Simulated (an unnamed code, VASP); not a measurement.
# Al3SiP2HO12: VASP beside the unnamed code

Wanted: the spread between two codes on one cell, functional and k mesh. The cell is taken from a series of runs on this material, whose earlier steps may have relaxed or scaled it; both programs get it as it stands.

Program: the unnamed code. Level of theory: plane waves, with VASP 6.6.1 beside it; single point at PBE with D3(BJ). Results are calculated unless marked as measured.

### 1. The starting structure

The cell holds 38 atoms: 4 P, 2 Si, 6 Al, 2 H and 24 O. Its edges and angles: a = 9.037 Å, b = 9.037 Å, c = 9.037 Å, α = 90.0°, β = 90.0°, γ = 90.0°. It derives from AlPO4 (Sodalite). As first built, before any earlier steps moved the atoms: kind framework substitution; parent AlPO4; parent_space_group Pm-3n; supercell [[1, 0, 0], [0, 1, 0], [0, 0, 1]]; change 2 P of an open framework replaced by Si, balanced by 2 H; atoms 38.

### 2. The unnamed code: relaxation, PBE with D3(BJ)

The unnamed code runs on its PAW soft_1 files.

This run makes the geometry at which the two programs are then compared.

input.yaml

```yaml
crystal:
  lattice:
    - [9.0374, 0.0, 0.0]
    - [0.0, 9.0374, 0.0]
    - [0.0, 0.0, 9.0374]
  atoms:
    - { symbol: P, position: [0.498896, 0.001029, 0.750548] }
    - { symbol: P, position: [0.500369, 0.999654, 0.249737] }
    - { symbol: P, position: [0.002318, 0.251412, 0.505248] }
    - { symbol: P, position: [0.255069, 0.498288, 0.996742] }
    - { symbol: Si, position: [0.997381, 0.754652, 0.499725] }
    - { symbol: Si, position: [0.74944, 0.497875, 0.999587] }
    - { symbol: Al, position: [0.005453, 0.500071, 0.755342] }
    - { symbol: Al, position: [0.994552, 0.496751, 0.254606] }
    - { symbol: Al, position: [0.495627, 0.747751, 0.997003] }
    - { symbol: Al, position: [0.755285, 0.001567, 0.503211] }
    - { symbol: Al, position: [0.498816, 0.254631, 0.001407] }
    - { symbol: Al, position: [0.252224, 0.999366, 0.500949] }
    - { symbol: H, position: [0.69202, 0.316587, 0.912229] }
    - { symbol: H, position: [0.215452, 0.76529, 0.485114] }
    - { symbol: O, position: [0.342538, 0.360594, 0.99857] }
    - { symbol: O, position: [0.498087, 0.1363, 0.843031] }
    - { symbol: O, position: [0.655512, 0.370717, 0.001967] }
    - { symbol: O, position: [0.498441, 0.138389, 0.162782] }
    - { symbol: O, position: [0.339732, 0.635142, 0.998039] }
    - { symbol: O, position: [0.506951, 0.86695, 0.159352] }
    - { symbol: O, position: [0.661074, 0.633663, 0.002373] }
    - { symbol: O, position: [0.494925, 0.869628, 0.838898] }
    - { symbol: O, position: [0.133626, 0.842479, 0.500635] }
    - { symbol: O, position: [0.364081, 0.997783, 0.66005] }
    - { symbol: O, position: [0.13347, 0.156016, 0.499261] }
    - { symbol: O, position: [0.36664, 0.009211, 0.337955] }
    - { symbol: O, position: [0.861856, 0.842062, 0.50345] }
    - { symbol: O, position: [0.639148, 0.996587, 0.340711] }
    - { symbol: O, position: [0.856667, 0.15549, 0.505277] }
    - { symbol: O, position: [0.640119, 0.996665, 0.660816] }
    - { symbol: O, position: [0.845876, 0.501772, 0.137208] }
    - { symbol: O, position: [0.997834, 0.655437, 0.364963] }
    - { symbol: O, position: [0.161387, 0.496704, 0.134258] }
    - { symbol: O, position: [0.992582, 0.343243, 0.367027] }
    - { symbol: O, position: [0.842196, 0.501976, 0.864073] }
    - { symbol: O, position: [0.009606, 0.344813, 0.635935] }
    - { symbol: O, position: [0.159518, 0.501877, 0.862301] }
    - { symbol: O, position: [0.994901, 0.656513, 0.640799] }
  symmetry: { detect: false }
kpoints:
  mp_grid: { grid: [1, 1, 1] }
scf:
  occupations: { method: fermi_dirac, width: 0.05 }
hamiltonian:
  xc: pbe
  dispersion: d3bj
  pseudopotentials: { kind: paw, paw: { folder: soft_1 } }
output:
  forces: true
  stress: true
relax:
  f_tol: 0.03
  max_steps: 150
  escape_saddle: false
  cell: { stress_tol: 0.3, fix: [] }
```

Run with:

```
$ dft run input.yaml --threads 4 --pin off --max-ram 14336MiB --backend cpu --events-out ev --progress --plain --runs-dir out
```

Numbers of over 12 decimals in the logs are rounded to 6 here.

Output:

```text
Engine: dft, aarch64-unknown-linux-gnu
Pseudopotentials: kind: paw
Pseudopotential: P, paw, valence charge 5, recommended cutoff 420 eV (normal), soft_1/P.paw
Pseudopotential: Si, paw, valence charge 4, recommended cutoff 420 eV (normal), soft_1/Si.paw
Pseudopotential: Al, paw, valence charge 3, recommended cutoff 420 eV (normal), soft_1/Al.paw
Pseudopotential: H, paw, valence charge 1, recommended cutoff 420 eV (normal), soft_1/H.paw
Pseudopotential: O, paw, valence charge 6, recommended cutoff 420 eV (normal), soft_1/O.paw
Functional definition: PBE
  parameter kappa = 0.804
  parameter beta = 0.066725
  exchange = pbe_x(kappa = kappa, mu = beta*pi^2/3)
  correlation = pbe_c(beta = beta)
Crystal: 38 atoms, lattice volume = 738.126 Å³
Basis set: ecut = 420 eV, 14411 PW (Γ), exchange–correlation on 128×128×128 points (8 copies of the dense FFT grid, shifted against one another)
Bands: 134, of which v1, the nominal top of the filled ones, is band 96 counted from 1 (95 counted from 0)
Symmetry: 1 space group operations
k-points: 1
Non-local potential: P, projectors of the file, l = 0: 2, l = 1: 2, l = 2: 1
Non-local potential: Si, projectors of the file, l = 0: 2, l = 1: 2, l = 2: 1
Non-local potential: Al, projectors of the file, l = 0: 2, l = 1: 2, l = 2: 1
Non-local potential: H, projectors of the file, l = 0: 2, l = 1: 1
Non-local potential: O, projectors of the file, l = 0: 2, l = 1: 2, l = 2: 1
PAW form: soft (Blöchl's): semilocal exchange-correlation on the pseudo side does not see the compensation charge
PAW one-centre angular grid: P, 110 points (default); XC on 64 Gauss nodes
PAW one-centre angular grid: Si, 110 points (default); XC on 64 Gauss nodes
PAW one-centre angular grid: Al, 110 points (default); XC on 64 Gauss nodes
PAW one-centre angular grid: H, 110 points (default); XC on 64 Gauss nodes
PAW one-centre angular grid: O, 110 points (default); XC on 64 Gauss nodes
Initial density: superposition of atomic densities (chi_scale 0.1, normalization cell, long waves kept (reshape's long-wave potential 0.09 eV rms))
Initial wavefunctions: pseudopotential atomic-orbital guess
Functional: x = pbe(κ = 0.804, μ = 0.219515), c = pbe(β = 0.066725)
SCF iter   1: F=—  HF=-21229.168731 eV  |F-HF|=—  |Δ(HF+E_count)|=         —  Δρ=1.17e-1  dr2=9.53e1  ethr=3.10e-3  ⟨swp⟩=6.0  Hψ=612  notcnv=0  defer=29
preconditioner: auto → Resta (q_TF=auto, 2.180 Å⁻¹)  ε∞=2.1  [insulator: Δε(μ)=7.114 eV  Ē_g=18.397 eV  σ=0.050 eV  W_gap=1.00  n_scr=122 (ndim 8)  ℏωp=18.9 eV  f_vac=0.327  D(μ)=0.00/eV (n_scr^D=0)  ε∞_Penn≈2.1]
SCF iter   2: F=—  HF=-21201.297799 eV  |F-HF|=—  |Δ(HF+E_count)|=    2.79e1  Δρ=4.04e-2  dr2=5.30e0  ethr=3.10e-3  ⟨swp⟩=5.0  Hψ=344  notcnv=0  defer=31
SCF iter   3: F=—  HF=-21200.299040 eV  |F-HF|=—  |Δ(HF+E_count)|=   9.99e-1  Δρ=1.75e-2  dr2=1.56e0  ethr=2.76e-3  ⟨swp⟩=3.0  Hψ=238  notcnv=0  defer=31
SCF iter   4: F=—  HF=-21200.137687 eV  |F-HF|=—  |Δ(HF+E_count)|=   1.61e-1  Δρ=8.98e-3  dr2=4.09e-1  ethr=8.14e-4  ⟨swp⟩=4.0  Hψ=213  notcnv=0  defer=31
SCF iter   5: F=—  HF=-21200.050177 eV  |F-HF|=—  |Δ(HF+E_count)|=   8.75e-2  Δρ=1.63e-3  dr2=2.08e-2  ethr=2.13e-4  ⟨swp⟩=3.0  Hψ=263  notcnv=0  defer=31
SCF iter   6: F=—  HF=-21200.047085 eV  |F-HF|=—  |Δ(HF+E_count)|=   3.09e-3  Δρ=4.13e-4  dr2=1.97e-3  ethr=1.08e-5  ⟨swp⟩=2.0  Hψ=159  notcnv=0  defer=31
SCF iter   7: F=—  HF=-21200.046775 eV  |F-HF|=—  |Δ(HF+E_count)|=   3.10e-4  Δρ=2.88e-4  dr2=5.38e-4  ethr=1.03e-6  ⟨swp⟩=3.0  Hψ=207  notcnv=0  defer=31
SCF iter   8: F=—  HF=-21200.046637 eV  |F-HF|=—  |Δ(HF+E_count)|=   1.38e-4  Δρ=5.61e-5  dr2=3.27e-5  ethr=2.80e-7  ⟨swp⟩=3.0  Hψ=207  notcnv=0  defer=31
SCF iter   9: F=—  HF=-21200.047230 eV  |F-HF|=—  |Δ(HF+E_count)|=   5.93e-4  Δρ=3.99e-5  dr2=9.65e-6  ethr=1.70e-8  ⟨swp⟩=3.0  Hψ=188  notcnv=0  defer=31
SCF iter  10: F=—  HF=-21200.047233 eV  |F-HF|=—  |Δ(HF+E_count)|=   3.13e-6  Δρ=1.77e-5  dr2=1.93e-6  ethr=5.03e-9  ⟨swp⟩=2.0  Hψ=203  notcnv=0  defer=31
SCF iter  11: F=—  HF=-21200.047236 eV  |F-HF|=—  |Δ(HF+E_count)|=   3.22e-6  Δρ=3.80e-6  dr2=1.35e-7  ethr=1.01e-9  ⟨swp⟩=2.0  Hψ=207  notcnv=0  defer=31
SCF iter  12: F=-21200.047238 eV  HF=-21200.047238 eV  |F-HF|=2.74e-7  |Δ(HF+E_count)|=   1.38e-6  Δρ=1.86e-6  dr2=2.30e-8  ethr=5.21e-11  ⟨swp⟩=5.0  Hψ=479  notcnv=0
SCF 1 converged in 12 iterations: F = -21200.047238 eV  dr2 = 2.30e-8
  greatest PAW one-centre occupation: 0.882 electrons in one spin orbital (limit 2), on the O atom at site 16 (counted from 0), in its partial waves of l = 0
relax step   1: F+E_penalty+E_count = -21200.04723793 eV  Δ(F+E_penalty+E_count) = +0.000e0 eV  max|allowed force component| = 1.325e1 eV/Å  Δτ_max = 0.0000 Å  P = +11.547 GPa  Ω = 738.126 Å³  (12 SCF iters, dr2 threshold 1.00e-7 eV, accepted)
Crystal: 38 atoms, lattice volume = 756.201 Å³
[...]
iter 1 solved again at ethr=2.45e-7 eV; its pass at ethr=3.10e-3 eV (dr2=4.70e-4 eV) is discarded
SCF iter   1: F=—  HF=-21210.869372 eV  |F-HF|=—  |Δ(HF+E_count)|=         —  Δρ=4.31e-4  dr2=1.41e-4  ethr=2.45e-7  ⟨swp⟩=6.0  Hψ=1167  notcnv=0
[...]
SCF converged after 5 iterations
Free energy (F): -21210.870859 eV
Harris-Foulkes:  -21210.870859 eV  (|F-HF|=4.89e-9)
Internal energy: -21210.870859 eV  (E = F + TS)
E sigma→0 (E₀):  -21210.870859 eV
Fermi energy:    2.672779 eV
--- Per-component energies (eV) ---
  E_band       = -1339.487356
  E_kinetic    = 4681.961549
  E_local      = -16904.406393  (includes V_loc(G=0)·N_el)
  E_nonlocal   = 1480.621530
  E_hartree    = 6638.160900
  E_xc         = -2383.659405
  E_vxc        = -2751.390476  (∫ρ·V_xc dr)
  E_paw        = -9999.140765  (= ΣΔE_a)
  E_vpaw       = -1122.617323  (= ΣTr[D̂ρ^β])
  E_aug_tail   = 0.017351  (compensation charges beyond the density's cutoff)
  E_ewald      = -4720.542427
  E_disp       = -3.883199  (pairwise vdW)
  E_smearing   = -0.000000  (= −TS)
  E_closure    = 0.000000  (closes the sum)
  Σ components = -21210.870859   (vs F -21210.870859, Δ=0.00e0)
--- Forces (eV/Å), atoms counted from 1 ---
  atom   1  P     -0.00007730    -0.00383782     0.00033323
  atom   2  P     -0.00858798     0.00018253    -0.00211735
  atom   3  P     -0.00222928    -0.00073203     0.00473346
  atom   4  P      0.00958872     0.01118947    -0.00403005
  atom   5  Si     0.01334139     0.02230380     0.00150453
  atom   6  Si    -0.01783355     0.01026530    -0.00428006
  atom   7  Al     0.00811376     0.00186875     0.00112244
  atom   8  Al    -0.00289534    -0.00743970     0.00344632
  atom   9  Al    -0.00398812    -0.00318636    -0.00699125
  atom  10  Al    -0.00352775     0.00065199     0.00283091
  atom  11  Al    -0.00194008    -0.00229174     0.00598746
  atom  12  Al    -0.00265339    -0.00607237    -0.00083934
  atom  13  H      0.00616863    -0.00132855    -0.00722169
  atom  14  H      0.00756405    -0.00218388    -0.00331796
  atom  15  O     -0.00298472     0.00282990    -0.00427903
  atom  16  O     -0.00259192    -0.00089172    -0.00203619
  atom  17  O      0.00899617    -0.00541033     0.00064150
  atom  18  O      0.00197593     0.00851366    -0.00147439
  atom  19  O     -0.00469676    -0.00182592    -0.00057598
  atom  20  O      0.00760114    -0.00175896     0.00220848
  atom  21  O      0.00404428    -0.00343314     0.00405635
  atom  22  O      0.00159298    -0.00517816    -0.00076281
  atom  23  O     -0.01486457     0.00328485     0.01950361
  atom  24  O     -0.00079652     0.00277638    -0.00328586
[...]
atom  31  O      0.00129617    -0.00362058    -0.00033791
  atom  32  O     -0.00500080    -0.00501547    -0.00433702
  atom  33  O     -0.00133544    -0.00400573     0.00043310
  atom  34  O     -0.00272119    -0.00060685     0.00154526
  atom  35  O      0.00196651    -0.00026870     0.00025597
  atom  36  O     -0.00278619     0.00127175     0.00263802
  atom  37  O     -0.00214249    -0.00144603     0.00410896
  atom  38  O      0.00037777    -0.00345990     0.00250455
  max |Σ_I F_I| component: 1.14e-5 eV/Å
--- Stress (GPa, compression-positive) ---
       -0.242064       0.023012       0.002757
        0.023008      -0.118106      -0.014184
        0.002763      -0.014191      -0.242497
  P = ⅓ Tr σ = -0.2009 GPa (-2.009 kbar)
--- Relaxed structure (32 steps of the walk, 29 accepted, 1 SCFs on fresh bases) ---
  F+E_penalty+E_count = -21210.87085911 eV   max|allowed force component| = 2.230e-2 eV/Å   (the final SCF, on the basis selected at the relaxed cell)
  cell:  # Å, volume = 623.0605 Å³
    - [8.263459, 0.204404, 0.132069]
    - [0.204404, 9.136630, -0.108204]
    - [0.132069, -0.108204, 8.260479]
  atoms:
    - { symbol: P, position: [0.424421, -0.00147998, 0.777761] }
    - { symbol: P, position: [0.566689, 1.009891, 0.248376] }
    - { symbol: P, position: [-0.024235, 0.253250, 0.531537] }
    - { symbol: P, position: [0.263214, 0.499763, 1.077842] }
    - { symbol: Si, position: [1.019289, 0.742801, 0.494221] }
    - { symbol: Si, position: [0.740191, 0.505899, 0.940097] }
    - { symbol: Al, position: [0.085533, 0.502854, 0.742775] }
    - { symbol: Al, position: [0.918924, 0.494656, 0.269800] }
    - { symbol: Al, position: [0.473611, 0.751818, 1.023569] }
    - { symbol: Al, position: [0.764376, 0.00209525, 0.581478] }
    - { symbol: Al, position: [0.515838, 0.247568, -0.00110741] }
    - { symbol: Al, position: [0.236623, 1.008883, 0.442470] }
    - { symbol: H, position: [0.727133, 0.285377, 0.784913] }
    - { symbol: H, position: [0.222753, 0.768373, 0.292409] }
    - { symbol: O, position: [0.403259, 0.385895, 1.106251] }
    - { symbol: O, position: [0.399249, 0.150965, 0.862911] }
    - { symbol: O, position: [0.663947, 0.338454, -0.124763] }
    - { symbol: O, position: [0.617504, 0.123318, 0.123087] }
    - { symbol: O, position: [0.316978, 0.656852, 1.129633] }
    - { symbol: O, position: [0.571738, 0.854242, 0.172239] }
    - { symbol: O, position: [0.596556, 0.626347, -0.083128] }
    - { symbol: O, position: [0.378805, 0.878502, 0.895405] }
    - { symbol: O, position: [0.167888, 0.831617, 0.379610] }
    - { symbol: O, position: [0.310728, 0.993215, 0.635186] }
    - { symbol: O, position: [0.070896, 0.132082, 0.428979] }
    - { symbol: O, position: [0.389969, 0.053612, 0.305762] }
    - { symbol: O, position: [0.926103, 0.877627, 0.591597] }
    - { symbol: O, position: [0.682756, 1.013333, 0.388249] }
    - { symbol: O, position: [0.837462, 0.180243, 0.632381] }
    - { symbol: O, position: [0.604210, 0.975441, 0.721643] }
    - { symbol: O, position: [0.775245, 0.474853, 0.126081] }
    - { symbol: O, position: [0.911325, 0.666557, 0.362128] }
    - { symbol: O, position: [0.118086, 0.462051, 0.184278] }
    - { symbol: O, position: [0.892919, 0.361318, 0.418998] }
    - { symbol: O, position: [0.891966, 0.528045, 0.822888] }
    - { symbol: O, position: [0.092556, 0.325135, 0.646641] }
    - { symbol: O, position: [0.229397, 0.498826, 0.896130] }
    - { symbol: O, position: [1.125767, 0.634660, 0.602851] }
```

The job ended after 88 s (4 threads of Arm Neoverse V1, shared host; peak memory 0.7 GiB).

(Continued in part 2 of 2.)

[Lines on the potential files, build, host, timing and source positions are cut from VASP's logs without a mark.]

[Logs are printed without paths, hosts, clocks, repeated set-up lines and the standing remarks that a program may print on its own settings, such as how far it seeks lower states.]

[Hosts, paths, dates, database ids (printed as entryN), source tags and the programs' standing remarks are cut or masked in the printed files.]
